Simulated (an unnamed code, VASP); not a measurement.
## GaGeTe in two plane-wave programs

Wanted: the spread between two codes on one cell, functional and k mesh. Of the first pair: The structure shown is the start of the unnamed-code relaxation below; VASP solves that cell, so the two are compared at the walk's first step.

Program: unnamed-code development build. Level of theory: plane waves, with VASP 6.6.1 beside it; PBE with D3(BJ). Results are calculated unless marked as measured.

## Step 1: Starting point

The cell holds 12 atoms: 4 Te, 4 Ga and 4 Ge. Its edges and angles: a = 4.072 Å, b = 4.072 Å, c = 67.600 Å, α = 90.0°, β = 90.0°, γ = 120.0°. It derives from GaGeTe. Vacuum lies along c.

Structure file:

```cif
data_structure
_symmetry_space_group_name_H-M 'P 1'
_symmetry_Int_Tables_number 1
_cell_length_a 4.0722
_cell_length_b 4.0722
_cell_length_c 67.6000
_cell_angle_alpha 90.000
_cell_angle_beta 90.000
_cell_angle_gamma 120.000
_cell_volume 970.80
loop_
_atom_site_label
_atom_site_type_symbol
_atom_site_fract_x
_atom_site_fract_y
_atom_site_fract_z
_atom_site_occupancy
Te1 Te 0.88637 0.77273 0.35067 1
Te2 Te 0.88637 0.77273 0.47175 1
Te3 Te 0.55303 0.10606 0.52825 1
Te4 Te 0.55303 0.10606 0.64933 1
Ga5 Ga 0.21970 0.43940 0.36926 1
Ga6 Ga 0.55303 0.10606 0.45316 1
Ga7 Ga 0.88637 0.77273 0.54684 1
Ga8 Ga 0.21970 0.43940 0.63074 1
Ge9 Ge 0.21970 0.43940 0.40529 1
Ge10 Ge 0.55303 0.10606 0.41712 1
Ge11 Ge 0.88637 0.77273 0.58288 1
Ge12 Ge 0.21970 0.43940 0.59471 1
```

## Step 2: unnamed code: relaxation, PBE with D3(BJ)

The unnamed code runs on its PAW soft_1 files.

The two programs are compared at the cell with which this relaxation starts, whose forces are those of its first step.

input.yaml reads:

```yaml
crystal:
  lattice:
    - [4.0721650926, 0.0, 0.0]
    - [-2.0360825463, 3.5265984186, 0.0]
    - [0.0, 0.0, 67.6]
  atoms:
    - { symbol: Te, position: [0.88636492, 0.77272983, 0.3506659981] }
    - { symbol: Ga, position: [0.21969825, 0.4393965, 0.36925641] }
    - { symbol: Ge, position: [0.21969825, 0.4393965, 0.4052945215] }
    - { symbol: Ge, position: [0.55303158, 0.10606317, 0.4171180725] }
    - { symbol: Ga, position: [0.55303158, 0.10606317, 0.4531561913] }
    - { symbol: Te, position: [0.88636492, 0.77272983, 0.4717465959] }
    - { symbol: Te, position: [0.55303158, 0.10606317, 0.5282534041] }
    - { symbol: Ga, position: [0.88636492, 0.77272983, 0.5468438087] }
    - { symbol: Ge, position: [0.88636492, 0.77272983, 0.5828819275] }
    - { symbol: Ge, position: [0.21969825, 0.4393965, 0.5947054785] }
    - { symbol: Ga, position: [0.21969825, 0.4393965, 0.63074359] }
    - { symbol: Te, position: [0.55303158, 0.10606317, 0.6493340019] }
  periodic: [true, true, false]
kpoints:
  mp_grid: { grid: [6, 6, 1] }
hamiltonian:
  xc: pbe
  dispersion: d3bj
  pseudopotentials: { kind: paw, paw: { folder: soft_1 } }
scf:
  occupations: { method: fermi_dirac, width: 0.02 }
relax:
  f_tol: 0.01
  max_steps: 100
  cell: {}
output:
  write_density: true
  write_potential: true
  elf: true
  volumetric_format: npy
```

Launch:

```console
$ dft run input.yaml --threads 4 --pin off --max-ram 17510MiB --backend cpu --events-out ev --progress --plain --runs-dir out
```

Numbers of over 12 decimals in the logs are rounded to 6 here.

The program printed:

```text
Engine: dft (development build), aarch64-unknown-linux-gnu
Pseudopotentials: kind: paw
Pseudopotential: Te, paw, valence charge 16, recommended cutoff 420 eV (normal), soft_1/Te.paw
Pseudopotential: Ga, paw, valence charge 13, recommended cutoff 420 eV (normal), soft_1/Ga.paw
Pseudopotential: Ge, paw, valence charge 14, recommended cutoff 420 eV (normal), soft_1/Ge.paw
Functional definition: PBE
  parameter kappa = 0.804
  parameter beta = 0.066725
  exchange = pbe_x(kappa = kappa, mu = beta*pi^2/3)
  correlation = pbe_c(beta = beta)
Crystal: 12 atoms, lattice volume = 970.796 Å³
Basis set: ecut = 420 eV, 18945 PW (Γ), exchange–correlation on 60×60×960 points (8 copies of the dense FFT grid, shifted against one another)
Bands: 104, of which v1, the nominal top of the filled ones, is band 86 counted from 1 (85 counted from 0)
Symmetry: 12 space group operations
Space group: P-3m1 (ITA 164), of the structure as read, at distance tolerance 9.9e-5 Å
k-points: 7 of 36
Non-local potential: Te, projectors of the file, l = 0: 2, l = 1: 2, l = 2: 2, l = 3: 1
Non-local potential: Ga, projectors of the file, l = 0: 2, l = 1: 2, l = 2: 3, l = 3: 1
Non-local potential: Ge, projectors of the file, l = 0: 2, l = 1: 2, l = 2: 3, l = 3: 1
PAW form: soft (Blöchl's): semilocal exchange-correlation on the pseudo side does not see the compensation charge
PAW one-centre angular grid: Te, 590 points (default); XC on 64 Gauss nodes
PAW one-centre angular grid: Ga, 590 points (default); XC on 64 Gauss nodes
PAW one-centre angular grid: Ge, 590 points (default); XC on 64 Gauss nodes
Initial density: superposition of atomic densities (neutral atoms: chi_scale 0, normalization atom)
Initial wavefunctions: pseudopotential atomic-orbital guess
Functional: x = pbe(κ = 0.804, μ = 0.219515), c = pbe(β = 0.066725)
iter 1 solved again at ethr=2.03e-3 eV; its pass at ethr=1.00e-1 eV (dr2=3.49e0 eV) is discarded
SCF iter   1: F=—  HF=-60238.825744 eV  |F-HF|=—  |Δ(HF+E_count)|=         —  Δρ=1.73e-2  dr2=3.49e0  ethr=4.50e-5 (applied; sched 2.03e-3)  ⟨swp⟩=2.4  Hψ=5390  notcnv=0
PPCG with updated residuals, in single precision, makes this SCF's iterations, and the Davidson solver those that may end it; pin scf.eigensolver.kind: davidson to have it make every one
preconditioner: auto → Resta (q_TF=auto, 2.045 Å⁻¹)  ε∞=1.8  [insulator: Δε(μ)=0.252 eV  Ē_g=12.641 eV  σ=0.020 eV  W_gap=1.00  n_scr=168 (ndim 8)  ℏωp=11.4 eV  f_vac=0.645  D(μ)=0.01/eV (n_scr^D=0)  ε∞_Penn≈1.8  vacuum switching on, ρ_ref=1.2e-2 e/Å³]
SCF iter   2: F=—  HF=-60238.554517 eV  |F-HF|=—  |Δ(HF+E_count)|=   2.71e-1  Δρ=9.99e-3  dr2=1.45e0  ethr=2.03e-3  ⟨swp⟩=3.1  Hψ=1930  notcnv=0
SCF iter   3: F=—  HF=-60238.570062 eV  |F-HF|=—  |Δ(HF+E_count)|=   1.55e-2  Δρ=5.61e-3  dr2=1.25e0  ethr=8.43e-4  ⟨swp⟩=3.4  Hψ=2029  notcnv=0
SCF iter   4: F=—  HF=-60238.430854 eV  |F-HF|=—  |Δ(HF+E_count)|=   1.39e-1  Δρ=1.09e-3  dr2=4.53e-2  ethr=7.29e-4  ⟨swp⟩=3.0  Hψ=1869  notcnv=0
SCF iter   5: F=—  HF=-60238.435230 eV  |F-HF|=—  |Δ(HF+E_count)|=   4.38e-3  Δρ=6.77e-4  dr2=8.56e-2  ethr=2.63e-5  ⟨swp⟩=4.0  Hψ=2322  notcnv=0
SCF iter   6: F=—  HF=-60238.429811 eV  |F-HF|=—  |Δ(HF+E_count)|=   5.42e-3  Δρ=3.91e-4  dr2=4.30e-3  ethr=2.63e-5  ⟨swp⟩=3.3  Hψ=1801  notcnv=0
SCF iter   7: F=—  HF=-60238.430371 eV  |F-HF|=—  |Δ(HF+E_count)|=   5.60e-4  Δρ=1.55e-4  dr2=2.25e-4  ethr=2.50e-6  ⟨swp⟩=3.0  Hψ=1989  notcnv=0
SCF iter   8: F=—  HF=-60238.430752 eV  |F-HF|=—  |Δ(HF+E_count)|=   3.81e-4  Δρ=3.42e-5  dr2=1.18e-5  ethr=1.31e-7  ⟨swp⟩=3.1  Hψ=2157  notcnv=0
SCF iter   9: F=—  HF=-60238.430789 eV  |F-HF|=—  |Δ(HF+E_count)|=   3.71e-5  Δρ=9.20e-6  dr2=2.98e-6  ethr=6.88e-9  ⟨swp⟩=3.0  Hψ=2293  notcnv=0
SCF iter  10: F=—  HF=-60238.430789 eV  |F-HF|=—  |Δ(HF+E_count)|=   4.54e-8  Δρ=3.67e-6  dr2=6.76e-7  ethr=1.73e-9  ⟨swp⟩=3.0  Hψ=1972  notcnv=0
iter 11 solved again at ethr=9.28e-12 eV; its pass at ethr=3.93e-10 eV (dr2=1.60e-8 eV) is discarded
SCF iter  11: F=-60238.430789 eV  HF=-60238.430789 eV  |F-HF|=1.06e-8  |Δ(HF+E_count)|=   6.23e-8  Δρ=1.45e-6  dr2=1.58e-8  ethr=9.28e-12  ⟨swp⟩=2.9  Hψ=3319  notcnv=0
SCF 1 converged in 11 iterations: F = -60238.430789 eV  dr2 = 1.58e-8
  Residual-converged pass: ⟨swp⟩=9.1  Hψ=4689  notcnv=0  max |occ|·‖R‖ = 9.5e-9 eV (tolerance 1.0e-8 eV)  dr2=1.57e-8  dr2_onsite=1.67e-9  max |Δocc| = 1.4e-13
  greatest PAW one-centre occupation: 0.998 electrons in one spin orbital (limit 2), on the Ge atom at site 8 (counted from 0), in its partial waves of l = 2
relax step   1: F+E_penalty+E_count = -60238.43078857 eV  Δ(F+E_penalty+E_count) = +0.000e0 eV  max|allowed force component| = 2.028e-1 eV/Å  Δτ_max = 0.0000 Å  P = +0.428 N/m  Ω = 970.796 Å³  fix = [c, alpha, beta]  reactions: c +0.000 N/m  (11 SCF iters, dr2 threshold 1.00e-7 eV, accepted)
Crystal: 12 atoms, lattice volume = 964.566 Å³
[...]
relax step   7: F+E_penalty+E_count = -60238.47479459 eV  Δ(F+E_penalty+E_count) = -2.256e-5 eV  max|allowed force component| = 4.237e-3 eV/Å  Δτ_max = 0.0000 Å  P = +0.019 N/m  Ω = 971.197 Å³  fix = [c, alpha, beta]  reactions: c +0.000 N/m  stress off target by 1.88e-2 N/m on what of the cell is left free  SCF on the basis re-selected at this cell (its energy is not comparable with the rows above)  (6 SCF iters)
basis re-selected at this cell: Δ(F+E_penalty+E_count) = -2.256e-5 eV, ΔP = +0.000 N/m vs the last step (what re-selecting the basis moved, of the pressure what is left beyond the Pulay correction that the steps carried, after the strain that the cell walked since its last selection, with what the two solves' SCF thresholds leave and, on support functions, any second-order correction that the steps lacked; it is no m [...]
SCF converged after 6 iterations
Free energy (F): -60238.474795 eV
Harris-Foulkes:  -60238.474795 eV  (|F-HF|=5.97e-10)
Internal energy: -60238.474795 eV  (E = F + TS)
E sigma→0 (E₀):  -60238.474795 eV
Entropy (-TS):   -0.000000 eV (-0.000 meV/atom)
Fermi energy:    -4.431677 eV
--- Per-component energies (eV) ---
  E_band       = -4112.708076
  E_kinetic    = 1504.437285
  E_local      = -1775566.138978  (includes V_loc(G=0)·N_el)
  E_nonlocal   = 759.425451
  E_hartree    = 887224.931379
  E_xc         = -1027.118691
  E_vxc        = -888.173505  (∫ρ·V_xc dr)
  E_paw        = -34701.030280  (= ΣΔE_a)
  E_vpaw       = -4372.120506  (= ΣTr[D̂ρ^β])
  E_aug_tail   = -0.000374  (compensation charges beyond the density's cutoff)
  E_ewald      = 861570.427632
  E_disp       = -3.408218  (pairwise vdW)
  E_smearing   = -0.000000  (= −TS)
  E_closure    = 0.000000  (closes the sum)
  Σ components = -60238.474795   (vs F -60238.474795, Δ=0.00e0)
--- Forces (eV/Å), atoms counted from 1 ---
  atom   1  Te     0.00000000    -0.00000000    -0.00100507
  atom   2  Ga     0.00000000    -0.00000000    -0.00085450
  atom   3  Ge    -0.00000000    -0.00000000    -0.00281864
  atom   4  Ge     0.00000000     0.00000000     0.00423700
  atom   5  Ga     0.00000000     0.00000000    -0.00126867
  atom   6  Te    -0.00000000     0.00000000    -0.00300607
  atom   7  Te    -0.00000000    -0.00000000     0.00300607
  atom   8  Ga     0.00000000    -0.00000000     0.00126867
  atom   9  Ge     0.00000000    -0.00000000    -0.00423700
  atom  10  Ge    -0.00000000     0.00000000     0.00281864
  atom  11  Ga     0.00000000     0.00000000     0.00085450
  atom  12  Te     0.00000000     0.00000000     0.00100507
  max |Σ_I F_I| component (acoustic sum rule): 8.10e-18 eV/Å
--- 2D stress c σ (N/m, compression-positive) ---
        0.018825       0.000000       0.000000
        0.000000       0.018825       0.000000
        0.000000       0.000000       0.000000
  P = ½ c Tr σ = 0.0188 N/m
--- Band table (eV; the first three rows and the last of 7) ---
  k-point 0: bands = [... 82 lower, -5.0982, -5.0758, -5.0758, -4.7096, -4.1538, -4.0149, -3.5477, -3.1986, ... 14 higher]
  k-point 1: bands = [... 82 lower, -5.5091, -5.4649, -5.2047, -4.9032, -3.0872, -2.9362, -2.6656, -2.5996, ... 14 higher]
  k-point 2: bands = [... 82 lower, -6.1376, -6.0773, -5.8741, -5.6697, -3.7465, -3.4459, -3.1439, -3.0720, ... 14 higher]
  k-point 6: bands = [... 82 lower, -6.7950, -6.7950, -6.5376, -6.5376, -3.0997, -2.8543, -2.8543, -2.7358, ... 14 higher]
  the weakly bound empty levels are not read free of the cell's end (no_gap_told)
fft plans: ranked — 0 lengths (probe disabled); 7 noted on the structural route
--- Relaxed structure (6 steps of the walk, 5 accepted, 1 SCFs on fresh bases) ---
  F+E_penalty+E_count = -60238.47479459 eV   max|allowed force component| = 4.237e-3 eV/Å   (the final SCF, on the basis selected at the relaxed cell)
  cell:  # Å, volume = 971.1974 Å³
    - [4.073006, 0.0, 0]
    - [-2.036503, 3.527327, 0]
    - [0, 0, 67.6]
  atoms:
    - { symbol: Te, position: [0.886365, 0.772730, 0.353888] }
    - { symbol: Ga, position: [0.219698, 0.439397, 0.372734] }
    - { symbol: Ge, position: [0.219698, 0.439397, 0.408882] }
    - { symbol: Ge, position: [0.553032, 0.106063, 0.420714] }
    - { symbol: Ga, position: [0.553032, 0.106063, 0.456845] }
    - { symbol: Te, position: [0.886365, 0.772730, 0.475685] }
    - { symbol: Te, position: [0.553032, 0.106063, 0.524315] }
    - { symbol: Ga, position: [0.886365, 0.772730, 0.543155] }
    - { symbol: Ge, position: [0.886365, 0.772730, 0.579286] }
    - { symbol: Ge, position: [0.219698, 0.439397, 0.591118] }
    - { symbol: Ga, position: [0.219698, 0.439397, 0.627266] }
    - { symbol: Te, position: [0.553032, 0.106063, 0.646112] }
```

Run time: 2.4 min. Hardware: 4 threads of Arm Neoverse V1, shared host; peak memory 2.6 GiB.

(Continued in part 2 of 2.)

[Lines on the potential files, build, host, timing and source positions are cut from VASP's logs without a mark.]

[Logs are printed without paths, hosts, clocks, repeated set-up lines and the standing remarks that a program may print on its own settings, such as how far it seeks lower states.]

[Hosts, paths, dates, database ids (printed as entryN), source tags and the programs' standing remarks are cut or masked in the printed files.]

[VASP runs that did not converge can be left out without a line of their own.]
